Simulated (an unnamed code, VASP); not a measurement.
# Cross-check of CrAgO2 between VASP and the unnamed code, part 2 of 2

Aim: how closely do two programs agree when they are given the same cell, functional and k mesh? The cell is taken from a series of runs on this material, whose earlier steps may have relaxed, scaled, displaced or heated it; both programs get it as it stands.

VASP 6.6.1 and the unnamed code.

So far: Starting point; the unnamed code: relaxation of cell and atoms, PBEsol, DFT+U.

## (3) VASP: relaxation of cell and atoms, PBEsol, DFT+U

Level of this step: PBEsol, DFT+U (Cr d 1.9 eV), spin-polarised from a ferromagnetic start; plane waves and PAW (Cr_pv, Ag, O) (VASP).

The same cell, functional, mesh and smearing now go to VASP, with its own data sets.

Lines of VASP's logs that name or quote its potential files are left out.

Contents of INCAR:

```
SYSTEM = CrAgO2
PREC = Accurate
ENCUT = 600
EDIFF = 1E-07
NELM = 200
ISMEAR = 0
SIGMA = 0.02
LREAL = .FALSE.
ALGO = Normal
GGA = PS
NBANDS = 27
ISPIN = 2
MAGMOM = 2.43 0.01 -0.02 -0.02
LDAU = .TRUE.
LDAUTYPE = 2
LDAUL = 2 -1 -1
LDAUU = 1.9 0 0
LDAUJ = 0 0 0
LDAUPRINT = 1
LASPH = .TRUE.
LMAXMIX = 4
LORBIT = 11
LWAVE = .FALSE.
LCHARG = .FALSE.
ISIF = 3
IBRION = 2
NSW = 80
EDIFFG = -0.005
GGA_COMPAT = .FALSE.
NELMIN = 4
KPAR = 2
```

Contents of POSCAR:

```
CrAgO2
1.0
    1.4925000000      0.8616950000      6.1700000000
   -1.4925000000      0.8616950000      6.1700000000
    0.0000000000     -1.7233910000      6.1700000000
Cr Ag O
1 1 2
Direct
    0.5000000967      0.5000000967      0.4999998066
    0.0000000000      0.0000000000      0.0000000000
    0.1119000216      0.1119000216      0.1118999567
    0.8881001718      0.8881001718      0.8880996565
```

Contents of KPOINTS:

```
Automatic mesh
0
Gamma
9 9 9
0 0 0
```

Potentials, in the order of the species: Cr_pv, Ag and O (PBE family, release 64).

Run with:

```
$ mpirun -np 2 vasp_std
```

Numbers of over 12 decimals in the logs are rounded to 6 here.

What it wrote:

```text
[banner, memory and clock lines left out]
running    2 mpi-ranks, on    1 nodes
 distrk:  each k-point on    1 cores,    2 groups
 distr:  one band on    1 cores,    1 groups

 POSCAR found type information on POSCAR CrAgO
 POSCAR found :  3 types and       4 ions
|                                                                             |
|               ----> ADVICE to this user running VASP <----                  |
|                                                                             |
|     You enforced a specific xc type in the INCAR file but a different       |
|     [... a line on the potential file left out ...]
|     I HOPE YOU KNOW WHAT YOU ARE DOING!                                     |
|                                                                             |

 LDA part: xc-table for (Slater+PW92), standard interpolation
 POSCAR, INCAR and KPOINTS ok, starting setup
 FFT: planning ... GRIDC
 FFT: planning ... GRID_SOFT
 FFT: planning ... GRID
 WAVECAR not read
 entering main loop
       N       E                     dE             d eps       ncg     rms          rms(c)
DAV:   1     0.363886611326E+03    0.36389E+03   -0.20161E+04  9196   0.151E+03
DAV:   2    -0.853781905118E+01   -0.37242E+03   -0.35166E+03  9742   0.411E+02
DAV:   3    -0.324346533996E+02   -0.23897E+02   -0.23533E+02 10643   0.112E+02
DAV:   4    -0.327302792166E+02   -0.29563E+00   -0.29459E+00 10439   0.127E+01
DAV:   5    -0.327353359982E+02   -0.50568E-02   -0.50110E-02 11368   0.165E+00    0.257E+01
DAV:   6    -0.325670083397E+02    0.16833E+00   -0.57443E+01 11901   0.612E+01    0.270E+01
DAV:   7    -0.281421392174E+02    0.44249E+01   -0.23774E+01 10465   0.698E+01    0.125E+01
DAV:   8    -0.282553449699E+02   -0.11321E+00   -0.18392E+00  9991   0.104E+01    0.650E+00
DAV:   9    -0.281873967097E+02    0.67948E-01   -0.21841E-01 11128   0.521E+00    0.179E+00
DAV:  10    -0.281893448872E+02   -0.19482E-02   -0.39017E-02  9895   0.161E+00    0.810E-01
DAV:  11    -0.281893343792E+02    0.10508E-04   -0.51494E-03 10735   0.767E-01    0.381E-01
DAV:  12    -0.281894175218E+02   -0.83143E-04   -0.13320E-03 10265   0.270E-01    0.150E-01
DAV:  13    -0.281894416846E+02   -0.24163E-04   -0.27789E-04  9830   0.154E-01    0.512E-02
DAV:  14    -0.281894476208E+02   -0.59362E-05   -0.40455E-05 10196   0.687E-02    0.136E-02
DAV:  15    -0.281894478322E+02   -0.21137E-06   -0.50843E-06 10484   0.188E-02    0.653E-03
DAV:  16    -0.281894480002E+02   -0.16803E-06   -0.71437E-07  9769   0.835E-03    0.220E-03
DAV:  17    -0.281894480379E+02   -0.37696E-07   -0.10485E-07  6664   0.267E-03
   1 F= -.28189448E+02 E0= -.28189448E+02  d E =-.281894E+02  mag=     3.0000
[...]
2 F= -.28193274E+02 E0= -.28193274E+02  d E =-.382638E-02  mag=     3.0000
[...]
3 F= -.28195060E+02 E0= -.28195060E+02  d E =-.561188E-02  mag=     3.0000
[...]
4 F= -.28196331E+02 E0= -.28196331E+02  d E =-.127061E-02  mag=     3.0000
[...]
5 F= -.28196385E+02 E0= -.28196385E+02  d E =-.132530E-02  mag=     3.0000
[...]
6 F= -.28196388E+02 E0= -.28196388E+02  d E =-.132852E-02  mag=     3.0000
 curvature:  -0.66 expect dE=-0.158E-03 dE for cont linesearch -0.306E-07
 trial: gam= 0.11479 g(F)=  0.301E-04 g(S)=  0.209E-03 ort = 0.105E-04 (trialstep = 0.978E+00)
 search vector abs. value=  0.273E-03
 bond charge predicted
       N       E                     dE             d eps       ncg     rms          rms(c)
DAV:   1    -0.281972769691E+02   -0.88844E-03   -0.39993E-02  9414   0.140E+00    0.296E-01
DAV:   2    -0.281966893353E+02    0.58763E-03   -0.15009E-03  9959   0.475E-01    0.195E-01
DAV:   3    -0.281965562483E+02    0.13309E-03   -0.29601E-04  9901   0.196E-01    0.825E-02
DAV:   4    -0.281965001645E+02    0.56084E-04   -0.12364E-04  9841   0.704E-02    0.596E-02
DAV:   5    -0.281964959951E+02    0.41695E-05   -0.11530E-05 10016   0.224E-02    0.393E-02
DAV:   6    -0.281964936093E+02    0.23858E-05   -0.43780E-06 10437   0.232E-02    0.836E-03
DAV:   7    -0.281964930574E+02    0.55190E-06   -0.17323E-06  9983   0.134E-02    0.181E-03
DAV:   8    -0.281964930686E+02   -0.11269E-07   -0.24403E-07  8366   0.328E-03
   7 F= -.28196493E+02 E0= -.28196493E+02  d E =-.104629E-03  mag=     3.0000
 trial-energy change:   -0.000105  1 .order   -0.000103   -0.000235    0.000029
 step:   0.8746(harm=  0.8714)  dis= 0.00021  next Energy=   -28.196495 (dE=-0.106E-03)
 reached required accuracy - stopping structural energy minimisation
```

From OUTCAR (step 3):

```text
ion  position               nearest neighbor table
   1  0.500  0.500  0.500-   3 2.00   3 2.00   4 2.00   4 2.00   3 2.00   4 2.00
   2  0.000  0.000  0.000-   3 2.07   4 2.07
   3  0.112  0.112  0.112-   1 2.00   1 2.00   1 2.00   2 2.07
   4  0.888  0.888  0.888-   1 2.00   1 2.00   1 2.00   2 2.07

  LATTYP: Found a trigonal (rhomboedric) cell.
 ALAT       =     6.4061669135
 COS(alpha) =     0.8914419066

 Subroutine GETGRP returns: Found 12 space group operations
 (whereof 12 operations were pure point group operations)

The static configuration has the point symmetry D_3d.

 Found     85 irreducible k-points:

   k-points           NKPTS =     85   k-points in BZ     NKDIM =     85   number of bands    NBANDS=     27

   dimension x,y,z NGX =    54 NGY =   54 NGZ =   54
   dimension x,y,z NGXF=   108 NGYF=  108 NGZF=  108

   ENCUT  =  600.0 eV  44.10 Ry    6.64 a.u.  12.79 12.79 12.79*2*pi/ulx,y,z

   NELECT =      35.0000    total number of electrons

 k-points in reciprocal lattice and weights: Automatic mesh
   0.00000000  0.00000000  0.00000000       0.001
   0.11111111 -0.00000000  0.00000000       0.008
   0.22222222  0.00000000  0.00000000       0.008
   0.33333333  0.00000000 -0.00000000       0.008
   0.44444444  0.00000000  0.00000000       0.008
   0.11111111  0.11111111  0.00000000       0.008
   0.22222222  0.11111111  0.00000000       0.016
   0.33333333  0.11111111 -0.00000000       0.016
   0.44444444  0.11111111 -0.00000000       0.016
[...]
-0.33333333  0.33333333  0.33333333       0.008
[...]
0.1330  0.0000  0.0000 -0.0855  0.0000
  0.0000  0.1585 -0.0000  0.0000 -0.0855
  0.0000 -0.0000  0.0469 -0.0000  0.0000
 -0.0855  0.0000 -0.0000  0.1585  0.0000
  0.0000 -0.0855  0.0000  0.0000  0.1330

 occupancies and eigenvectors

  o =  0.0469  v =  0.0000  0.0000  0.0000  0.0000  0.0000  0.0000  0.0000 -1.0000 -0.0000  0.0000      0.0000  0.0000  0.0000  0.0000  0.0000  0.0000  0.0000  0.0000  0.0000  0.0000
  o =  0.0593  v =  0.0000  0.0000  0.0000  0.0000  0.0000 -0.7574  0.0000  0.0000 -0.6529  0.0000      0.0000  0.0000  0.0000  0.0000  0.0000  0.0000  0.0000  0.0000  0.0000  0.0000
  o =  0.0593  v =  0.0000  0.0000  0.0000  0.0000  0.0000  0.0000  0.6529  0.0000  0.0000  0.7574      0.0000  0.0000  0.0000  0.0000  0.0000  0.0000  0.0000  0.0000  0.0000  0.0000
  o =  0.2322  v =  0.0000  0.0000  0.0000  0.0000  0.0000  0.0000 -0.7574  0.0000  0.0000  0.6529      0.0000  0.0000  0.0000  0.0000  0.0000  0.0000  0.0000  0.0000  0.0000  0.0000
  o =  0.2322  v =  0.0000  0.0000  0.0000  0.0000  0.0000 -0.6529  0.0000 -0.0000  0.7574 -0.0000      0.0000  0.0000  0.0000  0.0000  0.0000  0.0000  0.0000  0.0000  0.0000  0.0000
  o =  0.3325  v =  0.0000 -0.7907 -0.0000  0.0000  0.6122  0.0000  0.0000  0.0000  0.0000  0.0000      0.0000  0.0000  0.0000  0.0000  0.0000  0.0000  0.0000  0.0000  0.0000  0.0000
  o =  0.3325  v = -0.6122  0.0000 -0.0000  0.7907  0.0000  0.0000  0.0000  0.0000  0.0000  0.0000      0.0000  0.0000  0.0000  0.0000  0.0000  0.0000  0.0000  0.0000  0.0000  0.0000
  o =  0.9310  v =  0.0000  0.0000 -1.0000  0.0000  0.0000  0.0000  0.0000  0.0000  0.0000  0.0000      0.0000  0.0000  0.0000  0.0000  0.0000  0.0000  0.0000  0.0000  0.0000  0.0000
  o =  0.9381  v = -0.7907  0.0000  0.0000 -0.6122 -0.0000  0.0000  0.0000  0.0000  0.0000  0.0000      0.0000  0.0000  0.0000  0.0000  0.0000  0.0000  0.0000  0.0000  0.0000  0.0000
  o =  0.9381  v =  0.0000  0.6122  0.0000  0.0000  0.7907  0.0000  0.0000  0.0000  0.0000  0.0000      0.0000  0.0000  0.0000  0.0000  0.0000  0.0000  0.0000  0.0000  0.0000  0.0000

 average (electrostatic) potential at core
       1 -69.7326       2 -72.1735       3 -69.1336       4 -69.1336

 E-fermi :   6.3913

 spin component 1
 k-point     1 :       0.0000    0.0000    0.0000
  band No.  band energies     occupation
    ...
     15       4.0788      1.00000
     16       4.0788      1.00000
     17       4.7815      1.00000
     18       4.7815      1.00000
     19       5.1097      1.00000
     20       8.0206      0.00000
     21       9.7101      0.00000
     22       9.7101      0.00000
     23      11.9375      0.00000
     24      12.1364      0.00000
    ...

 k-point     2 :       0.1111   -0.0000    0.0000
  band No.  band energies     occupation
    ...
     15       3.4124      1.00000
     16       3.6420      1.00000
     17       5.0378      1.00000
     18       5.1741      1.00000
     19       5.1759      1.00000
     20       8.1980      0.00000
     21       9.3471      0.00000
     22       9.6457      0.00000
     23      11.9375      0.00000
     24      12.6983      0.00000
    ...

 k-point     3 :       0.2222    0.0000    0.0000
  band No.  band energies     occupation
    ...
     15       3.4248      1.00000
     16       3.6909      1.00000
     17       5.1689      1.00000
     18       5.3915      1.00000
     19       5.5400      1.00000
     20       8.3591      0.00000
     21       8.9980      0.00000
     22       9.5305      0.00000
     23      11.9374      0.00000
     24      13.8254      0.00000
    ...

 k-point     4 :       0.3333    0.0000   -0.0000
  band No.  band energies     occupation
    ...
     15       3.6108      1.00000
     16       4.0259      1.00000
     17       5.2401      1.00000
     18       5.5597      1.00000
     19       5.5813      1.00000
     20       8.4441      0.00000
     21       9.0455      0.00000
     22       9.4835      0.00000
     23      11.9374      0.00000
     24      14.9679      0.00000
    ...

 k-point     5 :       0.4444    0.0000    0.0000
  band No.  band energies     occupation
    ...
     15       3.8828      1.00000
     16       4.7442      1.00000
     17       5.3639      1.00000
     18       5.3896      1.00000
     19       5.6361      1.00000
     20       8.6888      0.00000
     21       9.2075      0.00000
     22       9.4962      0.00000
     23      11.9374      0.00000
     24      12.8021      0.00000
    ...

 k-point     6 :       0.1111    0.1111    0.0000
  band No.  band energies     occupation
    ...
     15       3.4169      1.00000
     16       3.7308      1.00000
     17       5.0429      1.00000
     18       5.1294      1.00000
     19       5.2750      1.00000
     20       8.1887      0.00000
     21       9.3677      0.00000
     22       9.6584      0.00000
     23      11.9375      0.00000
     24      12.6305      0.00000
    ...

  Total       -0.0024640     -0.0024640      0.0161727      0.0000000     -0.0000000      0.0000000
  in kB       -0.0832166     -0.0832166      0.5461908      0.0000000     -0.0000000      0.0000000
  external PRESSURE =       0.1265859 kB  Pullay stress =       0.0000000 kB

  energy-cutoff  :      600.00
  volume of cell :       47.44
      direct lattice vectors                 reciprocal lattice vectors
     1.494787781  0.863015853  6.129125920     0.334495643  0.193121137  0.054385144
    -1.494787781  0.863015853  6.129125920    -0.334495643  0.193121137  0.054385144
    -0.000000000 -1.726032701  6.129125919     0.000000000 -0.386242274  0.054385113

 POSITION                                       TOTAL-FORCE (eV/Angst)
 -----------------------------------------------------------------------------------
     -0.00000      0.00000      9.19369        -0.000000      0.000000      0.000000
      0.00000     -0.00000      0.00000        -0.000000      0.000000      0.000000
     -0.00000     -0.00000      2.07377         0.000000     -0.000000      0.002617
     -0.00000      0.00000     16.31361        -0.000000      0.000000     -0.002617
 -----------------------------------------------------------------------------------
    total drift:                               -0.000000     -0.001405     -0.000000

  FREE ENERGIE OF THE ION-ELECTRON SYSTEM (eV)
  ---------------------------------------------------
  free  energy   TOTEN  =       -28.1964930686 eV

  energy  without entropy=      -28.1964930686  energy(sigma->0) =      -28.19649307

 reached required accuracy - stopping structural energy minimisation

 total charge
# of ion       s       p       d       tot
------------------------------------------
    1        0.301   6.359   4.069  10.728
    2        0.400   0.275   9.171   9.846
    3        1.547   3.466   0.000   5.013
    4        1.547   3.466   0.000   5.013
--------------------------------------------------
tot          3.794  13.566  13.240  30.600

 magnetization (x)
# of ion       s       p       d       tot
------------------------------------------
    1        0.026   0.028   2.837   2.891
    2        0.020   0.009   0.004   0.032
    3       -0.002  -0.025   0.000  -0.027
    4       -0.002  -0.025   0.000  -0.027
--------------------------------------------------
tot          0.041  -0.012   2.840   2.870

[... 6 further parts left out ...]
```

The cell holds one magnetic atom, so no antiferromagnetic order fits into it. The run keeps the 12 symmetry operations of its start, so it cannot find a distortion of lower symmetry.

## (4) Differences

Known differences besides the potentials themselves: VASP starts from the moments at which the unnamed code ended; U acts on the PAW sphere in VASP and on atomic orbitals in the unnamed code, so only states and trends compare; the data sets hold 45 valence electrons in the unnamed code (on its default PAW (the set named soft_2) files) and 35 in VASP; the cutoff is 420 eV in the unnamed code and 600 eV in VASP; the unnamed code makes its cores anew for this functional, VASP keeps those of its PBE data sets; the unnamed code adds a Pulay correction to the stress that steers its cell, VASP none; site moments are counted in spheres of each program's own size. Total energies have different zeros and are not compared.

Compared:

| quantity | unnamed code | VASP | difference |
| --- | --- | --- | --- |
| volume (Å³) | 47.30 | 47.44 | -0.30 % |
| edge a after relaxation, in the typed setting (Å) | 6.363 | 6.367 | -0.08 % |
| total moment (μB) | 3.00 | 3.00 | 0.00 |
| moment on Cr1 (μB) | 2.43 | 2.89 | -0.46 |

## (5) Results

```
difference in volume (relaxation of cell and atoms, PBEsol, DFT+U) : -0.30 %
```

In words: The difference in volume is -0.30 % (relaxation of cell and atoms, PBEsol, DFT+U). The data sets hold unlike numbers of valence electrons (45 in the unnamed code and 35 in VASP), so part of the differences may come from the potentials. How closely two codes agree says nothing of how well the functional describes the real material.

[Lines on the potential files, build, host, timing and source positions are cut from VASP's logs without a mark.]

[Logs are printed without paths, hosts, clocks, repeated set-up lines and the standing remarks that a program may print on its own settings, such as how far it seeks lower states.]

[Hosts, paths, dates, database ids (printed as entryN), source tags and the programs' standing remarks are cut or masked in the printed files.]

[VASP runs that did not converge can be left out without a line of their own.]
